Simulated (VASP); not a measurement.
# Vibrations of BPO4: a test of the settings, part 2 of 3

Aim: test the modes of BPO4 against the numerical settings. The starting structure is a measured crystal structure from the Crystallography Open Database.

VASP 6.6.1.

The database entry behind the starting cell is an old determination (1934), so it need not match the best structure at ambient conditions.

**2. Reference modes (continued)**

Level of this step: LDA; plane waves and PAW (P, O, B) (VASP).

OUTCAR, selected parts (step 2):

```text
ion  position               nearest neighbor table
   1  0.000  0.000  0.000-   2 1.53   3 1.53   4 1.53   5 1.53
   2  0.013  0.614  0.881-   6 1.45   1 1.53
   3  0.868  0.987  0.601-   6 1.45   1 1.53
   4  0.733  0.132  0.119-   6 1.45   1 1.53
   5  0.386  0.267  0.399-   6 1.45   1 1.53
   6  0.750  0.250  0.500-   2 1.45   3 1.45   4 1.45   5 1.45

  LATTYP: Found a body centered tetragonal cell.
 ALAT       =     4.3167830112
 C/A-ratio  =     1.5353892183

 Subroutine GETGRP returns: Found  4 space group operations
 (whereof  4 operations were pure point group operations)

The static configuration has the point symmetry S_4 .

 Found     78 irreducible k-points:

   k-points           NKPTS =     78   k-points in BZ     NKDIM =     78   number of bands    NBANDS=     22

   dimension x,y,z NGX =    36 NGY =   36 NGZ =   36
   dimension x,y,z NGXF=    72 NGYF=   72 NGZF=   72

   ENCUT  =  520.0 eV  38.22 Ry    6.18 a.u.   8.38  8.38  8.38*2*pi/ulx,y,z

   NELECT =      32.0000    total number of electrons

 k-points in reciprocal lattice and weights: Automatic mesh
   0.00000000  0.00000000  0.00000000       0.002
   0.12500000 -0.00000000 -0.00000000       0.016
   0.25000000 -0.00000000 -0.00000000       0.016
   0.37500000 -0.00000000  0.00000000       0.016
   0.50000000 -0.00000000 -0.00000000       0.008
   0.12500000  0.12500000  0.00000000       0.016
   0.25000000  0.12500000  0.00000000       0.016
  -0.12500000 -0.25000000 -0.00000000       0.016
   0.37500000  0.12500000 -0.00000000       0.016
[...]
-0.37500000 -0.37500000  0.37500000       0.004
   0.50000000  0.50000000  0.50000000       0.002

 average (electrostatic) potential at core
       1 -88.8359       2 -73.9365       3 -73.9365       4 -73.9365       5 -73.9365
       6 -36.0203

  Total        0.0012177      0.0012177      0.0039490      0.0000000      0.0000000      0.0000000
  in kB        0.0315926      0.0315926      0.1024527      0.0000001      0.0000000      0.0000000
  external PRESSURE =       0.0552126 kB  Pullay stress =       0.0000000 kB

  energy-cutoff  :      520.00
  volume of cell :       61.75
      direct lattice vectors                 reciprocal lattice vectors
    -2.158391506  2.158391505  3.313971046    -0.000000000  0.231653988  0.150876394
     2.158391506 -2.158391505  3.313971046     0.231653988  0.000000000  0.150876394
     2.158391505  2.158391506 -3.313971046     0.231653988  0.231653988  0.000000000

 POSITION                                       TOTAL-FORCE (eV/Angst)
 -----------------------------------------------------------------------------------
      0.00000      0.00000      0.00000         0.000000     -0.000000     -0.000000
      3.19760      0.60527     -0.84120         0.001086     -0.000961     -0.000908
      1.55312      1.03921      4.15517         0.000961      0.001086      0.000908
     -1.03921      1.55312      2.47277        -0.001086      0.000961     -0.000908
      0.60527      1.11918      0.84120        -0.000961     -0.001086      0.000908
     -0.00000      2.15839      1.65699         0.000000      0.000000     -0.000000
 -----------------------------------------------------------------------------------
    total drift:                               -0.000001      0.000000     -0.000000

 MACROSCOPIC STATIC DIELECTRIC TENSOR (including local field effects in DFT)
 ------------------------------------------------------
           2.640538    -0.000000     0.000000
           0.000000     2.640538    -0.000000
           0.000000    -0.000000     2.662651
 ------------------------------------------------------

 PIEZOELECTRIC TENSOR (including local field effects)  for field in x, y, z        (C/m^2)
          XX          YY          ZZ          XY          YZ          ZX
  --------------------------------------------------------------------------------
  x     0.00000    -0.00000     0.00000     0.00000    -0.34805     0.04645
  y     0.00000     0.00000    -0.00000     0.00000    -0.04645    -0.34805
  z     0.06700    -0.06700     0.00000    -0.47923    -0.00000     0.00000

 BORN EFFECTIVE CHARGES (including local field effects) (in |e|, cummulative output)
 ---------------------------------------------------------------------------------
 ion    1
    1     3.70454    -0.48515     0.00000
    2     0.48515     3.70454    -0.00000
    3     0.00000    -0.00000     3.76571
 ion    2
    1    -2.11152    -0.00294    -0.89747
    2     0.01592    -1.08140     0.00150
    3    -0.86819     0.00421    -1.64277
 ion    3
    1    -1.08140    -0.01592     0.00150
    2     0.00294    -2.11152     0.89747
    3     0.00421     0.86819    -1.64277
 ion    4
    1    -2.11152    -0.00294     0.89747
    2     0.01592    -1.08140    -0.00150
    3     0.86819    -0.00421    -1.64277
 ion    5
    1    -1.08140    -0.01592    -0.00150
    2     0.00294    -2.11152    -0.89747
    3    -0.00421    -0.86819    -1.64277
 ion    6
    1     2.68131     0.52287     0.00000
    2    -0.52287     2.68131    -0.00000
    3     0.00000    -0.00000     2.80538

 Eigenvectors and eigenvalues of the dynamical matrix
 ----------------------------------------------------

   1 f  =   33.500040 THz   210.486961 2PiTHz 1117.441065 cm-1   138.544972 meV
             X         Y         Z           dx          dy          dz
      0.000000  0.000000  0.000000    -0.000000    0.000000    0.000000
      3.197604  0.605273 -0.841204     0.388462   -0.026126    0.313711
      1.553118  1.039213  4.155175     0.026126    0.388462   -0.313711
     -1.039213  1.553118  2.472767    -0.388462    0.026126    0.313711
      0.605273  1.119179  0.841204    -0.026126   -0.388462   -0.313711
     -0.000000  2.158392  1.656986    -0.000000   -0.000000    0.000000

   2 f  =   32.158718 THz   202.059183 2PiTHz 1072.699357 cm-1   132.997710 meV
             X         Y         Z           dx          dy          dz
      0.000000  0.000000  0.000000     0.065534   -0.518896   -0.000000
      3.197604  0.605273 -0.841204    -0.240365    0.001294   -0.206271
      1.553118  1.039213  4.155175     0.140049    0.372698   -0.308253
     -1.039213  1.553118  2.472767    -0.240365    0.001294    0.206271
      0.605273  1.119179  0.841204     0.140049    0.372698    0.308253
     -0.000000  2.158392  1.656986     0.133145   -0.031609    0.000000

   3 f  =   32.158718 THz   202.059183 2PiTHz 1072.699357 cm-1   132.997710 meV
             X         Y         Z           dx          dy          dz
      0.000000  0.000000  0.000000    -0.518896   -0.065534   -0.000000
      3.197604  0.605273 -0.841204     0.372698   -0.140049    0.308253
      1.553118  1.039213  4.155175     0.001294    0.240365   -0.206271
     -1.039213  1.553118  2.472767     0.372698   -0.140049   -0.308253
      0.605273  1.119179  0.841204     0.001294    0.240365    0.206271
     -0.000000  2.158392  1.656986    -0.031609   -0.133145   -0.000000

   4 f  =   31.528140 THz   198.097145 2PiTHz 1051.665543 cm-1   130.389851 meV
             X         Y         Z           dx          dy          dz
      0.000000  0.000000  0.000000    -0.000000   -0.000000    0.520340
      3.197604  0.605273 -0.841204    -0.361850    0.073056   -0.205878
      1.553118  1.039213  4.155175     0.073056    0.361850   -0.205878
     -1.039213  1.553118  2.472767     0.361850   -0.073056   -0.205878
      0.605273  1.119179  0.841204    -0.073056   -0.361850   -0.205878
     -0.000000  2.158392  1.656986    -0.000000   -0.000000    0.120875

   5 f  =   28.225725 THz   177.347458 2PiTHz  941.508829 cm-1   116.732165 meV
             X         Y         Z           dx          dy          dz
      0.000000  0.000000  0.000000     0.197808    0.290220   -0.000000
      3.197604  0.605273 -0.841204    -0.052932    0.035830    0.008238
      1.553118  1.039213  4.155175    -0.219904    0.090667   -0.065620
     -1.039213  1.553118  2.472767    -0.052932    0.035830   -0.008238
      0.605273  1.119179  0.841204    -0.219904    0.090667    0.065620
     -0.000000  2.158392  1.656986     0.328901   -0.798995    0.000000

   6 f  =   28.225725 THz   177.347458 2PiTHz  941.508829 cm-1   116.732165 meV
             X         Y         Z           dx          dy          dz
      0.000000  0.000000  0.000000    -0.290220    0.197808   -0.000000
      3.197604  0.605273 -0.841204    -0.090667   -0.219904   -0.065620
      1.553118  1.039213  4.155175    -0.035830   -0.052932   -0.008238
     -1.039213  1.553118  2.472767    -0.090667   -0.219904    0.065620
      0.605273  1.119179  0.841204    -0.035830   -0.052932    0.008238
     -0.000000  2.158392  1.656986     0.798995    0.328901    0.000000

   7 f  =   28.026073 THz   176.093007 2PiTHz  934.849152 cm-1   115.906470 meV
             X         Y         Z           dx          dy          dz
      0.000000  0.000000  0.000000     0.000000    0.000000    0.383961
      3.197604  0.605273 -0.841204     0.056433    0.101378    0.049007
      1.553118  1.039213  4.155175     0.101378   -0.056433    0.049007
     -1.039213  1.553118  2.472767    -0.056433   -0.101378    0.049007
      0.605273  1.119179  0.841204    -0.101378    0.056433    0.049007
     -0.000000  2.158392  1.656986     0.000000   -0.000000   -0.888323

   8 f  =   18.059045 THz   113.468327 2PiTHz  602.384906 cm-1    74.686176 meV
             X         Y         Z           dx          dy          dz
      0.000000  0.000000  0.000000    -0.417095    0.350961   -0.000000
      3.197604  0.605273 -0.841204    -0.072245   -0.077710   -0.285612
      1.553118  1.039213  4.155175     0.437373   -0.039240    0.035165
     -1.039213  1.553118  2.472767    -0.072245   -0.077710    0.285612
      0.605273  1.119179  0.841204     0.437373   -0.039240   -0.035165
     -0.000000  2.158392  1.656986    -0.182300   -0.309544   -0.000000

   9 f  =   18.059045 THz   113.468327 2PiTHz  602.384906 cm-1    74.686176 meV
             X         Y         Z           dx          dy          dz
      0.000000  0.000000  0.000000     0.350961    0.417095   -0.000000
      3.197604  0.605273 -0.841204    -0.039240   -0.437373   -0.035165
      1.553118  1.039213  4.155175    -0.077710    0.072245   -0.285612
     -1.039213  1.553118  2.472767    -0.039240   -0.437373    0.035165
      0.605273  1.119179  0.841204    -0.077710    0.072245    0.285612
     -0.000000  2.158392  1.656986    -0.309544    0.182300   -0.000000

  10 f  =   17.592749 THz   110.538502 2PiTHz  586.830939 cm-1    72.757731 meV
             X         Y         Z           dx          dy          dz
      0.000000  0.000000  0.000000     0.000000    0.000000    0.086276
      3.197604  0.605273 -0.841204     0.188582    0.433569   -0.084253
      1.553118  1.039213  4.155175     0.433569   -0.188582   -0.084253
     -1.039213  1.553118  2.472767    -0.188582   -0.433569   -0.084253
      0.605273  1.119179  0.841204    -0.433569    0.188582   -0.084253
     -0.000000  2.158392  1.656986    -0.000000   -0.000000    0.264541

  11 f  =   15.780436 THz    99.151404 2PiTHz  526.378686 cm-1    65.262610 meV
             X         Y         Z           dx          dy          dz
      0.000000  0.000000  0.000000     0.000000    0.000000    0.530699
      3.197604  0.605273 -0.841204     0.283402   -0.215414   -0.216425
      1.553118  1.039213  4.155175    -0.215414   -0.283402   -0.216425
     -1.039213  1.553118  2.472767    -0.283402    0.215414   -0.216425
      0.605273  1.119179  0.841204     0.215414    0.283402   -0.216425
     -0.000000  2.158392  1.656986    -0.000000   -0.000000    0.155307

  12 f  =   14.268353 THz    89.650703 2PiTHz  475.941011 cm-1    59.009138 meV
             X         Y         Z           dx          dy          dz
      0.000000  0.000000  0.000000    -0.000000    0.000000   -0.000000
      3.197604  0.605273 -0.841204     0.007697   -0.497338   -0.050948
      1.553118  1.039213  4.155175     0.497338    0.007697    0.050948
     -1.039213  1.553118  2.472767    -0.007697    0.497338   -0.050948
      0.605273  1.119179  0.841204    -0.497338   -0.007697    0.050948
     -0.000000  2.158392  1.656986    -0.000000   -0.000000   -0.000000

  13 f  =   13.439015 THz    84.439821 2PiTHz  448.277286 cm-1    55.579275 meV
             X         Y         Z           dx          dy          dz
      0.000000  0.000000  0.000000    -0.000000   -0.000000    0.000000
      3.197604  0.605273 -0.841204    -0.314703   -0.044412    0.385992
      1.553118  1.039213  4.155175     0.044412   -0.314703   -0.385992
     -1.039213  1.553118  2.472767     0.314703    0.044412    0.385992
      0.605273  1.119179  0.841204    -0.044412    0.314703   -0.385992
     -0.000000  2.158392  1.656986     0.000000    0.000000   -0.000000
    [... 43 further lines ...]
      0.605273  1.119179  0.841204    -0.291731    0.257238   -0.001005
     -0.000000  2.158392  1.656986    -0.240228    0.210776   -0.000000

 MACROSCOPIC STATIC DIELECTRIC TENSOR IONIC CONTRIBUTION
 ------------------------------------------------------
           2.031270    -0.000000     0.000000
          -0.000000     2.031270    -0.000000
           0.000000    -0.000000     2.435973
 ------------------------------------------------------

 ELASTIC MODULI CONTR FROM IONIC RELAXATION (kBar)
 Direction    XX          YY          ZZ          XY          YZ          ZX
 --------------------------------------------------------------------------------
 XX       -2352.8994  -1430.2988  -1453.0554    344.1172      0.0000     -0.0000
 YY       -1430.2988  -2352.8994  -1453.0554   -356.8119      0.0000     -0.0000
 ZZ       -1453.0554  -1453.0554  -1119.6154     -4.5687      0.0000     -0.0000
 XY         344.1172   -356.8119     -4.5687  -1089.4886     -0.0000      0.0000
 YZ           0.0000      0.0000      0.0000      0.0000  -1795.4360     -0.6132
 ZX          -0.0000     -0.0000     -0.0000      0.0000     -0.6132  -1789.7118
 --------------------------------------------------------------------------------

 PIEZOELECTRIC TENSOR IONIC CONTR  for field in x, y, z        (C/m^2)
          XX          YY          ZZ          XY          YZ          ZX
  --------------------------------------------------------------------------------
  x     0.00000     0.00000     0.00000    -0.00000     0.35006    -0.16802
  y    -0.00000     0.00000     0.00000    -0.00000     0.16740     0.35249
  z    -0.26990     0.26990    -0.00000     0.75164     0.00000     0.00000
```

Energies printed during the response cycles are not total energies of the cell.

Reference: the zone-centre modes are at the top A (3) 1117.4, E (4) 1072.7, B (4) 1051.7, E (3) 941.5 cm⁻¹, at the bottom B (1) 526.4, A (2) 475.9, A (1) 448.3, E (1) 231.2 cm⁻¹, with 3 more of the listed ones between.

**3. Modes with a 4×4×4 mesh**

Against step 2 the input has a 4×4×4 mesh.

INCAR reads:

```
SYSTEM = BPO4
PREC = Accurate
ENCUT = 520
EDIFF = 1E-08
NELM = 100
ISMEAR = 0
SIGMA = 0.03
LREAL = .FALSE.
ALGO = Normal
GGA = CA
NBANDS = 22
LORBIT = 11
LWAVE = .FALSE.
LCHARG = .FALSE.
KPAR = 4
IBRION = 8
LEPSILON = .TRUE.
ISIF = 2
```

POSCAR reads:

```
BPO4
1.0
   -2.1583915058      2.1583915054      3.3139710465
    2.1583915058     -2.1583915054      3.3139710465
    2.1583915054      2.1583915058     -3.3139710465
P O B
1 4 1
Direct
    0.0000000000      0.0000000000      0.0000000000
    0.0132961121      0.6138199465      0.8809516569
    0.8676555448      0.9867038879      0.6005238344
    0.7328682896      0.1323444552      0.1190483431
    0.3861800535      0.2671317104      0.3994761656
    0.7500000000      0.2500000000      0.5000000000
```

KPOINTS reads:

```
Automatic mesh
0
Gamma
4 4 4
0 0 0
```

PAW data sets: P, O and B (LDA family, release 64).

Command:

```sh
mpirun -np 4 vasp_std
```

Output:

```text
[... set-up lines as in an earlier step ...]
 entering main loop
       N       E                     dE             d eps       ncg     rms          rms(c)
DAV:   1     0.172751051214E+03    0.17275E+03   -0.17619E+04   616   0.136E+03
DAV:   2    -0.465433123162E+02   -0.21929E+03   -0.21131E+03   810   0.320E+02
DAV:   3    -0.557053230904E+02   -0.91620E+01   -0.91289E+01   784   0.680E+01
DAV:   4    -0.557964635431E+02   -0.91140E-01   -0.91064E-01   754   0.750E+00
[...]
DAV:  12    -0.507767717019E+02   -0.16236E-05   -0.30652E-06   754   0.125E-02    0.226E-03
DAV:  13    -0.507767718077E+02   -0.10575E-06   -0.39209E-07   754   0.482E-03    0.187E-03
DAV:  14    -0.507767718031E+02    0.46020E-08   -0.55867E-08   784   0.180E-03
   1 F= -.50776772E+02 E0= -.50776772E+02  d E =-.536168E-21
 Linear response reoptimize wavefunctions to high precision
DAV:   1    -0.507767718039E+02   -0.80672E-09   -0.26538E-09   524   0.388E-04
DAV:   2    -0.507767718038E+02    0.57298E-10   -0.19074E-10   488   0.110E-04
 Linear response G [H, r] |phi>, progress :
  Direction:   1
[...]
RMM:  12    -0.401716489904E-01    0.42683E-08   -0.58819E-08  2830   0.259E-05    0.859E-07
 first order change of Fermi-energy  -0.74706E-03
 force on displaced ion       6 direction 1 : -29.038  -0.004   0.001
 Born effective charge ion    6 direction 1 :   2.681  -0.523  -0.000
 Linear response progress:
  Degree of freedom:   7/  7
       N       E                     dE             d eps       ncg     rms          rms(c)
RMM:   1    -0.536897558082E-01   -0.53690E-01    0.65842E-02  3028   0.201E+00
RMM:   2    -0.402375439679E-01    0.13452E-01   -0.48868E-03  1854   0.527E-01    0.174E-01
RMM:   3    -0.399106232727E-01    0.32692E-03   -0.36592E-04  1851   0.121E-01    0.985E-02
RMM:   4    -0.398813922882E-01    0.29231E-04   -0.27800E-04  1818   0.959E-02    0.178E-02
[...]
RMM:  12    -0.398683193272E-01    0.18570E-07    0.28290E-08  1962   0.207E-05    0.738E-07
RMM:  13    -0.398683347471E-01   -0.15420E-07   -0.63208E-09  1521   0.166E-05    0.252E-07
RMM:  14    -0.398683266236E-01    0.81236E-08   -0.53267E-10  1371   0.163E-05    0.118E-07
 first order change of Fermi-energy  -0.89492E-04
 force on displaced ion       6 direction 3 :  -0.000   0.000 -29.284
 Born effective charge ion    6 direction 3 :   0.000   0.000   2.805
 Born effective charges drift removed
 Linear response finished
```

Wall time 2.9 min (4 MPI ranks of Intel Xeon Platinum 8488C (Sapphire Rapids), shared host); peak memory 1.5 GiB.

OUTCAR, selected parts (step 3):

```text
  Total        0.0006750      0.0006750      0.0035336      0.0000000      0.0000000      0.0000000
  in kB        0.0175123      0.0175123      0.0916765      0.0000002      0.0000000      0.0000000
  external PRESSURE =       0.0422337 kB  Pullay stress =       0.0000000 kB

 POSITION                                       TOTAL-FORCE (eV/Angst)
 -----------------------------------------------------------------------------------
      0.00000      0.00000      0.00000         0.000000     -0.000000      0.000000
      3.19760      0.60527     -0.84120         0.001121     -0.000967     -0.000853
      1.55312      1.03921      4.15517         0.000967      0.001121      0.000853
     -1.03921      1.55312      2.47277        -0.001121      0.000967     -0.000853
      0.60527      1.11918      0.84120        -0.000967     -0.001121      0.000853
     -0.00000      2.15839      1.65699         0.000000     -0.000000      0.000000
 -----------------------------------------------------------------------------------
    total drift:                               -0.000001      0.000000     -0.000000

 MACROSCOPIC STATIC DIELECTRIC TENSOR (including local field effects in DFT)
 ------------------------------------------------------
           2.640756    -0.000001     0.000000
           0.000001     2.640756    -0.000000
           0.000000    -0.000000     2.663075
 ------------------------------------------------------

 MACROSCOPIC STATIC DIELECTRIC TENSOR IONIC CONTRIBUTION
 ------------------------------------------------------
           2.031355    -0.000000     0.000000
          -0.000000     2.031355     0.000000
           0.000000     0.000000     2.436239
 ------------------------------------------------------

[... 1 part as in an earlier step ...]

[... 1 further part left out ...]
```

With a 4×4×4 mesh the modes are at the top A (3) 1117.4, E (4) 1072.7 cm⁻¹, at the bottom A (1) 448.4, E (1) 231.3 cm⁻¹, with 7 more of the listed ones between; the largest shift is +0.2 cm⁻¹, in B (2), from the reference.

(Part 2 of 3 ends here.)

[Lines on the potential files, build, host, timing and source positions are cut from VASP's logs without a mark.]

[Logs are printed without paths, hosts, clocks, repeated set-up lines and the standing remarks that a program may print on its own settings, such as how far it seeks lower states.]

[Hosts, paths, dates, database ids (printed as entryN), source tags and the programs' standing remarks are cut or masked in the printed files.]
